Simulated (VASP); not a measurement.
# A VASP study of MgH2 (PBEsol + D3(BJ)): structure first, properties next

What structure does MgH2 take at this level, and what are its properties? The steps: full relaxation (PBEsol + D3(BJ)), second relaxation, single point with fields (PBEsol + D3(BJ)), bands along the symmetry lines (PBEsol + D3(BJ)), density of states (PBEsol + D3(BJ)), electric field gradients (PBEsol + D3(BJ)), independent-particle dielectric function (PBEsol + D3(BJ)) and band structure (PBEsol + D3(BJ)), changed input. The start is a cell from a database of measured crystal structures.

Method: PBEsol with D3(BJ); plane waves and PAW (Mg, H), in VASP 6.6.1.

Report form: the programs' logs are mostly left out.

### Step 1. The starting structure

Before any relaxation, the start is as follows. The structure is tetragonal, space group P4_2/mnm (No. 136). The conventional cell has a = 4.517 Å, b = 4.517 Å, c = 3.021 Å, α = 90.00°, β = 90.00°, γ = 90.00°. Nearest to Mg lie 6 H at 1.95 Å. Nearest to H lie 3 Mg at 1.95 Å. Farther neighbours are not listed.

### Step 2. Full relaxation (PBEsol + D3(BJ))

The start need not lie at this functional's minimum. ISIF = 3 frees volume, shape and positions, and EDIFFG sets the threshold on forces and stress at which the search stops. PBEsol restores the gradient expansion of exchange and is tuned for the cells of solids. A dispersion term adds the long-range attraction that semilocal functionals lack. D3 with Becke-Johnson damping keeps a finite attraction at short range.

Input file INCAR:

```
SYSTEM = MgH2
PREC = Accurate
ENCUT = 400
EDIFF = 1E-06
NELM = 100
ISMEAR = 0
SIGMA = 0.05
LREAL = .FALSE.
ALGO = Normal
GGA = PS
IVDW = 12
NBANDS = 10
LORBIT = 11
LWAVE = .FALSE.
LCHARG = .FALSE.
KPAR = 4
IBRION = 2
NSW = 60
ISIF = 3
EDIFFG = -0.01
```

Input file POSCAR:

```
MgH2
1.0
    4.5168000000      0.0000000000      0.0000000000
    0.0000000000      4.5168000000      0.0000000000
    0.0000000000      0.0000000000      3.0205000000
Mg H
2 4
Direct
    0.0000000000      0.0000000000      0.0000000000
    0.5000000000      0.5000000000      0.5000000000
    0.3060000000      0.3060000000      0.0000000000
    0.1940000000      0.8060000000      0.5000000000
    0.6940000000      0.6940000000      0.0000000000
    0.8060000000      0.1940000000      0.5000000000
```

Input file KPOINTS:

```
Automatic mesh
0
Gamma
4 4 6
0 0 0
```

Potentials, in the order of the species: Mg and H (PBE family, release 64).

On the command line:

```console
mpirun -np 4 vasp_std
```

Elapsed: 11 s, on 4 MPI ranks of Intel Xeon Platinum 8259CL at 2.50GHz (Skylake/Cascade Lake), shared host; peak memory 0.64 GiB.

The gap is read on the k-mesh alone, so it is an upper bound where the band edges lie off the mesh. The PAW data sets were made with PBE, which is usual practice but a small mismatch for other functionals. The run keeps the 16 symmetry operations of its start, so it cannot find a distortion of lower symmetry.

Step by step:

| step | energy less that of the first step (eV) | largest force (eV/Å) | pressure (GPa) | volume (Å³) |
| --- | --- | --- | --- | --- |
| 1 | 0.0000 | 0.0544 | -3.34 | 61.62 |
| 2 | -0.0311 | 0.0514 | -1.81 | 59.73 |
| 3 | -0.0429 | 0.0469 | -0.11 | 57.90 |
| 4 | -0.0429 | 0.0464 | 0.05 | 57.75 |
| 5 | -0.0445 | 0.0188 | 0.03 | 57.68 |
| 6 | -0.0452 | 0.0154 | 0.02 | 57.61 |
| 7 | -0.0452 | 0.0099 | 0.00 | 57.62 |

| conventional cell, symmetrised | before | after | change |
| --- | --- | --- | --- |
| a (Å) | 4.517 | 4.400 | -2.6 % |
| b (Å) | 4.517 | 4.400 | -2.6 % |
| c (Å) | 3.021 | 2.976 | -1.5 % |
| volume (Å³/atom) | 10.27 | 9.60 | -6.5 % |

The atoms that moved most (Å, as changes of fractional coordinates times the final cell):

| atom | dx | dy | dz | length |
| --- | --- | --- | --- | --- |
| H5 | 0.008 | 0.008 | 0.000 | 0.011 |
| H4 | 0.008 | -0.008 | 0.000 | 0.011 |
| H6 | -0.008 | 0.008 | 0.000 | 0.011 |
| H3 | -0.008 | -0.008 | 0.000 | 0.011 |

The relaxed structure:

```cif
data_structure
_symmetry_space_group_name_H-M 'P 1'
_symmetry_Int_Tables_number 1
_cell_length_a 4.4003
_cell_length_b 4.4003
_cell_length_c 2.9760
_cell_angle_alpha 90.000
_cell_angle_beta 90.000
_cell_angle_gamma 90.000
_cell_volume 57.62
loop_
_atom_site_label
_atom_site_type_symbol
_atom_site_fract_x
_atom_site_fract_y
_atom_site_fract_z
_atom_site_occupancy
Mg1 Mg 0.00000 0.00000 0.00000 1
Mg2 Mg 0.50000 0.50000 0.50000 1
H3 H 0.30429 0.30429 0.00000 1
H4 H 0.19571 0.80429 0.50000 1
H5 H 0.69571 0.69571 0.00000 1
H6 H 0.80429 0.19571 0.50000 1
```

A gap read on the k-mesh alone can miss the band edges.

Numbers from this step:

| Quantity | Value |
| --- | --- |
| electrons | 8 |
| bands | 10 |
| irreducible k-points | 24 |
| symmetry operations | 16 |
| free energy (TOTEN) | -18.42 eV |
| Fermi energy | 0.0171 eV |
| pressure | -0.002799 GPa |
| metallic | no |
| valence top at k | 0.25, 0, 0 |
| conduction bottom at k | 0.5, 0.5, 0.5 |
| least direct gap at k | 0.25, 0, 0 |
| SCF cycles over all ionic steps | 35 |
| gap on the k-mesh | 3.791 eV |
| least direct gap on the k-mesh | 4.629 eV |

It ends with a largest force of 0.010 eV/Å and a pressure of 0.00 GPa. The volume lies -6.5 % from that of the database's start, which holds the thermal and zero-point expansion of its experiment.

### Step 3. Second relaxation

A relaxation keeps the plane waves of the cell it began with, so it is repeated from the new cell, on a basis made for it. The mesh changes with the cell too.

INCAR is that of step 2.

Input file POSCAR:

```
MgH2
1.0
    4.4002667673      0.0000000000      0.0000000000
    0.0000000000      4.4002667673      0.0000000000
    0.0000000000      0.0000000000      2.9760362952
Mg H
2 4
Direct
    0.0000000000      0.0000000000      0.0000000000
    0.5000000000      0.5000000000      0.5000000000
    0.3042866057      0.3042866057      0.0000000000
    0.1957133943      0.8042866057      0.5000000000
    0.6957133943      0.6957133943      0.0000000000
    0.8042866057      0.1957133943      0.5000000000
```

Input file KPOINTS:

```
Automatic mesh
0
Gamma
5 5 7
0 0 0
```

On the command line:

```console
mpirun -np 4 vasp_std
```

It took 3.4 s on 4 MPI ranks; peak memory 0.6 GiB; 11 s of CPU time.

Little changed from the start: no atom moved by 0.005 Å and no cell edge by 0.1 %.

This step gave:

| Item | Value |
| --- | --- |
| free energy (TOTEN) | -18.41 eV |
| Fermi energy | -0.0214 eV |
| pressure | -0.1051 GPa |
| valence top at k | 0.2, 0, 0 |
| conduction bottom at k | 0.4, 0.4, 0.4286 |
| least direct gap at k | 0.2, 0, 0 |
| SCF cycles over all ionic steps | 12 |
| gap on the k-mesh | 3.728 eV |
| least direct gap on the k-mesh | 4.662 eV |

It ends with a largest force of 0.009 eV/Å and a pressure of -0.11 GPa. The volume moved by under 0.01 %: the run met its threshold at the first step.

### Step 4. Single point with fields (PBEsol + D3(BJ))

A single point on the relaxed cell gives a clean self-consistent state, with density, ELF and potential written out.

INCAR: that of step 3 with these lines changed.

```diff
@@ -14,7 +14,5 @@
 LWAVE = .FALSE.
-LCHARG = .FALSE.
-KPAR = 4
-IBRION = 2
-NSW = 60
-ISIF = 3
-EDIFFG = -0.01
+LCHARG = .TRUE.
+ISIF = 2
+LELF = .TRUE.
+LVHAR = .TRUE.
```

POSCAR is that of step 3.

KPOINTS is that of step 3.

On the command line:

```console
mpirun -np 4 vasp_std
```

Wall time 4.2 s (4 MPI ranks); peak memory 0.48 GiB; 14 s of CPU time.

Numbers from this step:

* SCF cycles: 12
* bands: 12
* Fermi energy: -0.025 eV
* pressure: -0.1050 GPa

Valence electrons inside each PAW sphere by angular momentum. Sphere charges, by row:

| atom | s (e) | p (e) | d (e) | tot (e) |
| --- | --- | --- | --- | --- |
| Mg1 | 0.158 | 0.164 | 0.044 | 0.366 |
| Mg2 | 0.158 | 0.164 | 0.044 | 0.366 |
| H3 | 0.57 | 0.002 | 0 | 0.572 |
| H4 | 0.57 | 0.002 | 0 | 0.572 |
| H5 | 0.57 | 0.002 | 0 | 0.572 |
| H6 | 0.57 | 0.002 | 0 | 0.572 |

ELF in the ab plane at fractional z = 0.000, with atoms of Mg and H within 0.2 Å of it. It is the smooth field of the valence electrons, not physical close to the nuclei.

Ten even steps from '0' (0.01 × 1e-1) to '9' (10.00 × 1e-1), each cell a mean:
```
00000000244320
00000003799872
00010027999983
00000038999994
00000138999994
00011126999972
01366533688730
03799973233200
16999995110000
17999996100000
16999996100100
05999973000000
01567631000000
00011100000000
```
Columns run along a (4.4 Å), rows up along b (4.4 Å). Atoms in or near the plane, at fractional coordinates: Mg at (0.00, 0.00), H at (0.30, 0.30), H at (0.70, 0.70).

Electrostatic potential energy in the ab plane at fractional z = 0.000, with atoms of Mg and H within 0.2 Å of it. With pseudopotentials it is smooth inside the atoms' cores, unlike the true potential.

Values in eV, 14 rows by 14 columns, each cell a mean:
```
-21 -20 -13  -3   2   4   5   5   5   4   1  -7 -16 -21
-18 -15  -8  -1   2   4   5   5   5   3   1  -3 -10 -16
 -8  -6  -2   1   3   4   5   5   3  -2  -4  -1  -3  -7
  0   1   2   3   4   4   4   3  -2 -16 -17  -4   1   1
  3   3   4   4   4   3   3   2  -2 -15 -16  -2   3   4
  5   5   5   4   4   3   2   2   1  -2  -2   3   5   5
  5   5   5   4   3   2   2   2   2   2   3   5   5   5
  5   5   5   3   1   1   2   2   2   3   4   5   5   5
  4   4   3  -4 -12  -6   1   2   3   3   4   4   4   4
  2   2   1 -10 -20 -12   1   3   4   4   4   3   2   2
 -4  -2  -1  -5 -10  -4   3   4   4   4   3   1  -1  -3
-15 -11  -5  -1   1   3   5   5   5   4   2  -2  -8 -13
-20 -18 -11  -2   2   4   5   5   5   3   1  -6 -15 -20
-21 -20 -15  -4   2   4   5   5   5   3   0  -8 -18 -21
```
Columns run along a (4.4 Å; values clipped at the 3rd and 97th percentile), rows up along b (4.4 Å). Atoms in or near the plane, at fractional coordinates: Mg at (0.00, 0.00), H at (0.30, 0.30), H at (0.70, 0.70).

Valence density in the ab plane at fractional z = 0.000, with atoms of Mg and H within 0.2 Å of it. It is the smooth field of the valence electrons, not physical close to the nuclei.

Ten steps, logarithmic in the rise over the least value, from '0' (0.0 e/Å³) to '9' (1.5 e/Å³), each cell a mean:
```
00121101234320
11221113455542
22222124677653
22222235799754
11122245799753
11123345677642
01344544555431
12466654443210
24589865322111
24689964322211
24688864222222
13566543112221
02344421112210
00122210112210
```
Columns run along a (4.4 Å), rows up along b (4.4 Å). Atoms in or near the plane, at fractional coordinates: Mg at (0.00, 0.00), H at (0.30, 0.30), H at (0.70, 0.70).

In this run the pressure is -0.10 GPa, small enough to go on.

### Step 5. Bands along the symmetry lines (PBEsol + D3(BJ))

The mesh alone shows little of the dispersion and can miss band extrema, so KPOINTS_OPT adds a path through the symmetry points after the self-consistent cycle.

Input file INCAR:

```
SYSTEM = MgH2
PREC = Accurate
ENCUT = 400
EDIFF = 1E-06
NELM = 100
ISMEAR = 0
SIGMA = 0.05
LREAL = .FALSE.
ALGO = Normal
GGA = PS
IVDW = 12
NBANDS = 20
LORBIT = 11
LWAVE = .FALSE.
LCHARG = .FALSE.
KPAR = 4
```

POSCAR is that of step 4.

KPOINTS is that of step 4.

Input file KPOINTS_OPT:

```
Line mode
16
Line-mode
Reciprocal
  0.00000000   0.00000000   0.00000000 GAMMA
  0.00000000   0.50000000   0.00000000 X

  0.00000000   0.50000000   0.00000000 X
  0.50000000   0.50000000   0.00000000 M

  0.50000000   0.50000000   0.00000000 M
  0.00000000   0.00000000   0.00000000 GAMMA

  0.00000000   0.00000000   0.00000000 GAMMA
  0.00000000   0.00000000   0.50000000 Z

  0.00000000   0.00000000   0.50000000 Z
  0.00000000   0.50000000   0.50000000 R

  0.00000000   0.50000000   0.50000000 R
  0.50000000   0.50000000   0.50000000 A

  0.50000000   0.50000000   0.50000000 A
  0.00000000   0.00000000   0.50000000 Z

  0.00000000   0.50000000   0.00000000 X
  0.00000000   0.50000000   0.50000000 R

  0.50000000   0.50000000   0.00000000 M
  0.50000000   0.50000000   0.50000000 A
```

On the command line:

```console
mpirun -np 4 vasp_std
```

The job ended after 17 s (4 MPI ranks; peak memory 0.65 GiB; 62 s of CPU time).

Numbers from this step:

```
bands                             : 20
Fermi energy                      : -0.07 eV
pressure                          : -0.1052 GPa
least gap on mesh and path        : 3.509 eV
least direct gap on mesh and path : 4.524 eV
valence top at k                  : 0.1667, 0.1667, 0
conduction bottom at k            : 0.4, 0.4, 0.5
least direct gap at k             : 0.3667, 0.3667, 0.5
```

Electronic bands along the path, in eV, zero at the valence-band top; v1 is the highest filled band, c1 the lowest empty one:

| point | v4 | v3 | v2 | v1 | c1 | c2 | c3 | c4 |
| --- | --- | --- | --- | --- | --- | --- | --- | --- |
| Γ | -6.92 | -1.57 | -1.57 | -0.46 | 4.34 | 5.13 | 9.34 | 9.34 |
| 0.47 of the way | -6.54 | -3.10 | -1.32 | -0.04 | 4.60 | 6.17 | 7.31 | 10.17 |
| X | -5.20 | -5.20 | -0.55 | -0.55 | 5.23 | 5.23 | 10.17 | 10.17 |
| 0.53 of the way | -4.75 | -4.75 | -1.81 | -1.81 | 6.99 | 6.99 | 10.42 | 10.42 |
| M | -4.01 | -4.01 | -3.04 | -3.04 | 9.25 | 9.25 | 9.34 | 9.34 |
| 0.47 of the way | -5.93 | -3.30 | -2.51 | -0.57 | 5.90 | 6.92 | 8.29 | 10.40 |
| Γ | -6.92 | -1.57 | -1.57 | -0.46 | 4.34 | 5.13 | 9.34 | 9.34 |
| 0.47 of the way | -6.08 | -1.04 | -1.04 | -0.71 | 5.25 | 5.26 | 7.53 | 9.15 |
| Z | -3.36 | -3.36 | -0.13 | -0.13 | 6.47 | 6.47 | 6.65 | 6.65 |
| 0.47 of the way | -3.08 | -3.08 | -0.53 | -0.53 | 5.29 | 5.29 | 7.34 | 7.34 |
| R | -2.53 | -2.53 | -1.27 | -1.27 | 5.07 | 5.07 | 6.77 | 6.77 |
| 0.47 of the way | -2.35 | -2.35 | -1.19 | -1.19 | 4.13 | 4.13 | 5.34 | 5.34 |
| A | -2.06 | -2.06 | -1.13 | -1.13 | 3.75 | 3.75 | 3.80 | 3.80 |
| 0.47 of the way | -2.73 | -2.65 | -0.94 | -0.73 | 3.91 | 4.58 | 5.81 | 6.29 |
| Z | -3.36 | -3.36 | -0.13 | -0.13 | 6.47 | 6.47 | 6.65 | 6.65 |
| jump to X | -5.20 | -5.20 | -0.55 | -0.55 | 5.23 | 5.23 | 10.17 | 10.17 |
| 0.47 of the way | -4.43 | -4.43 | -0.37 | -0.37 | 5.66 | 5.66 | 7.43 | 7.43 |
| R | -2.53 | -2.53 | -1.27 | -1.27 | 5.07 | 5.07 | 6.77 | 6.77 |
| jump to M | -4.01 | -4.01 | -3.04 | -3.04 | 9.25 | 9.25 | 9.34 | 9.34 |
| 0.47 of the way | -3.32 | -3.32 | -2.39 | -2.39 | 6.70 | 6.70 | 6.87 | 6.87 |
| A | -2.06 | -2.06 | -1.13 | -1.13 | 3.75 | 3.75 | 3.80 | 3.80 |

Of the projections kept (Mg, H), the largest for each band there; the rest of the weight can lie on other orbitals:

| point | v4 | v3 | v2 | v1 | c1 | c2 | c3 | c4 |
| --- | --- | --- | --- | --- | --- | --- | --- | --- |
| Γ | H 0.61 | H 0.80 | H 0.80 | H 0.74 | Mg 0.70 | Mg 0.65 | Mg 0.70 | Mg 0.70 |
| X | H 0.64 | H 0.64 | H 0.83 | H 0.83 | Mg 0.85 | Mg 0.85 | H 0.59 | H 0.59 |
| M | H 0.63 | H 0.63 | H 0.76 | H 0.76 | Mg 0.50 | Mg 0.50 | H 0.91 | H 0.91 |
| Γ | H 0.61 | H 0.80 | H 0.80 | H 0.74 | Mg 0.70 | Mg 0.65 | Mg 0.70 | Mg 0.70 |
| Z | H 0.71 | H 0.71 | H 0.86 | H 0.86 | Mg 0.80 | Mg 0.80 | Mg 0.87 | Mg 0.87 |
| R | H 0.76 | H 0.76 | H 0.76 | H 0.76 | Mg 0.57 | Mg 0.57 | Mg 0.62 | Mg 0.62 |

The path lowers the gap by 0.22 eV against the mesh alone, so a band edge lies off the mesh.

On this path the gap is indirect, 3.51 eV, with the valence top between M and Γ and the conduction bottom between A and Z. The least direct gap is 4.52 eV.

### Step 6. Density of states (PBEsol + D3(BJ))

A density of states needs more k-points than a total energy; ISMEAR = -5 takes tetrahedra, and LORBIT projects the states on the PAW spheres. The mesh is finer than in the run before.

INCAR: that of step 5 with these lines changed.

```diff
@@ -5,3 +5,3 @@
 NELM = 100
-ISMEAR = 0
+ISMEAR = -5
 SIGMA = 0.05
@@ -16 +16,2 @@
 KPAR = 4
+NEDOS = 2001
```

POSCAR is that of step 5.

Input file KPOINTS:

```
Automatic mesh
0
Gamma
7 7 10
0 0 0
```

On the command line:

```console
mpirun -np 4 vasp_std
```

Wall time 10 s (4 MPI ranks); peak memory 0.7 GiB.

Numbers from this step:

| Property | Result |
| --- | --- |
| irreducible k-points | 60 |
| Fermi energy | -0.2125 eV |
| pressure | -0.1053 GPa |
| valence top at k | 0.1429, 0.1429, 0 |
| conduction bottom at k | 0.4286, 0.4286, 0.5 |
| least direct gap at k | 0.2857, 0.2857, 0.5 |
| gap on the k-mesh | 3.528 eV |
| least direct gap on the k-mesh | 4.593 eV |

The density of states has structure finer than the step of the table below, so its rows give means over 1 eV, whole bins alone (the curve runs from -8.55 to 9.53 eV). Peaks (eV: height): total -1.0: 3.46, -0.5: 3.09, 5.5: 2.78, 6.8: 1.95; H s -2.4: 0.497, -1.0: 1.14, -0.5: 1.12, 6.8: 0.141; Mg s -3.9: 0.0917, -1.0: 0.0701, 5.5: 0.282, 7.6: 0.136; Mg p 5.5: 0.148, 6.8: 0.134, 7.6: 0.136, 9.2: 0.163; H p 5.5: 0.0681, 6.8: 0.0476, 7.6: 0.0484, 9.0: 0.0495.

States under -8.6 eV and over 9.5 eV are left out. Table of density of states by energy, zero at the valence-band top; means over each step; values in states/eV/cell:

| energy (eV) | total | H s | Mg s | Mg p | H p |
| --- | --- | --- | --- | --- | --- |
| -8 | 0 | 0 | 0 | 0 | 0 |
| -7 | 0.0636 | 0.0120 | 0.00738 | 2.7e-4 | 0 |
| -6 | 0.447 | 0.0880 | 0.0471 | 0.00560 | 9.1e-5 |
| -5 | 0.670 | 0.141 | 0.0615 | 0.0154 | 0.00115 |
| -4 | 0.994 | 0.229 | 0.0783 | 0.0320 | 0.00169 |
| -3 | 1.26 | 0.325 | 0.0572 | 0.0665 | 0.00228 |
| -2 | 1.30 | 0.368 | 0.0214 | 0.0809 | 0.00204 |
| -1 | 2.46 | 0.819 | 0.0359 | 0.0985 | 0.00213 |
| 0 | 0.832 | 0.306 | 0.00825 | 0.0289 | 5.4e-4 |
| 1 | 0 | 0 | 0 | 0 | 0 |
| 2 | 0 | 0 | 0 | 0 | 0 |
| 3 | 1.3e-4 | 0 | 1.8e-5 | 4.7e-6 | 5.5e-7 |
| 4 | 0.405 | 0.00732 | 0.0440 | 0.0199 | 0.00918 |
| 5 | 1.87 | 0.0590 | 0.170 | 0.0950 | 0.0441 |
| 6 | 1.76 | 0.0903 | 0.110 | 0.101 | 0.0423 |
| 7 | 1.72 | 0.128 | 0.112 | 0.116 | 0.0423 |
| 8 | 1.38 | 0.104 | 0.0895 | 0.0965 | 0.0356 |
| 9 | 1.70 | 0.119 | 0.0783 | 0.157 | 0.0458 |

The gap on this mesh is 3.53 eV. In the top eV of the valence band the largest shares in the PAW spheres are H s 35 %. The rest lies in smaller channels or between the spheres.

### Step 7. Electric field gradients (PBEsol + D3(BJ))

Field gradients probe how far the charge around each nucleus departs from cubic symmetry; LASPH keeps the non-spherical terms inside the spheres.

Input file INCAR:

```
SYSTEM = MgH2
PREC = Accurate
ENCUT = 400
EDIFF = 1E-07
NELM = 100
ISMEAR = 0
SIGMA = 0.05
LREAL = .FALSE.
ALGO = Normal
GGA = PS
IVDW = 12
NBANDS = 10
LORBIT = 11
LWAVE = .FALSE.
LCHARG = .FALSE.
KPAR = 4
LEFG = .TRUE.
LASPH = .TRUE.
```

POSCAR is that of step 6.

Input file KPOINTS:

```
Automatic mesh
0
Gamma
5 5 7
0 0 0
```

On the command line:

```console
mpirun -np 4 vasp_std
```

It took 4.8 s on 4 MPI ranks; peak memory 0.6 GiB.

Numbers from this step:

* bands: 10
* irreducible k-points: 24
* Fermi energy: -0.0213 eV
* pressure: -0.1039 GPa
* valence top at k: 0.2, 0, 0
* conduction bottom at k: 0.4, 0.4, 0.4286
* least direct gap at k: 0.2, 0, 0
* gap on the k-mesh: 3.728 eV
* least direct gap on the k-mesh: 4.662 eV

Electric field gradients, by row:

| atom | Vxx (V/Å²) | Vyy (V/Å²) | Vzz (V/Å²) | asymmetry |
| --- | --- | --- | --- | --- |
| Mg1 | -5.348 | -1.553 | 6.902 | 0.55 |
| Mg2 | -5.348 | -1.553 | 6.902 | 0.55 |
| H3 | 4.798 | 1.135 | -5.933 | 0.617 |
| H4 | 4.798 | 1.135 | -5.933 | 0.617 |
| H5 | 4.798 | 1.135 | -5.933 | 0.617 |
| H6 | 4.798 | 1.135 | -5.933 | 0.617 |

The largest gradient, 6.90 V/Å², sits on Mg1 and like sites; times the quadrupole moment of a nucleus that has one, it gives the coupling that NMR and NQR see.

(Part 1 of 2 ends here.)

[Lines on the potential files, build, host, timing and source positions are cut from VASP's logs without a mark.]

[Logs are printed without paths, hosts, clocks, repeated set-up lines and the standing remarks that a program may print on its own settings, such as how far it seeks lower states.]

[Hosts, paths, dates, database ids (printed as entryN), source tags and the programs' standing remarks are cut or masked in the printed files.]

[A measured line is paired with the nearest computed mode of its activity, which favours agreement.]

[In band tables of VASP the shares of atoms and orbitals are scaled to a sum of 1 inside the atoms' spheres.]
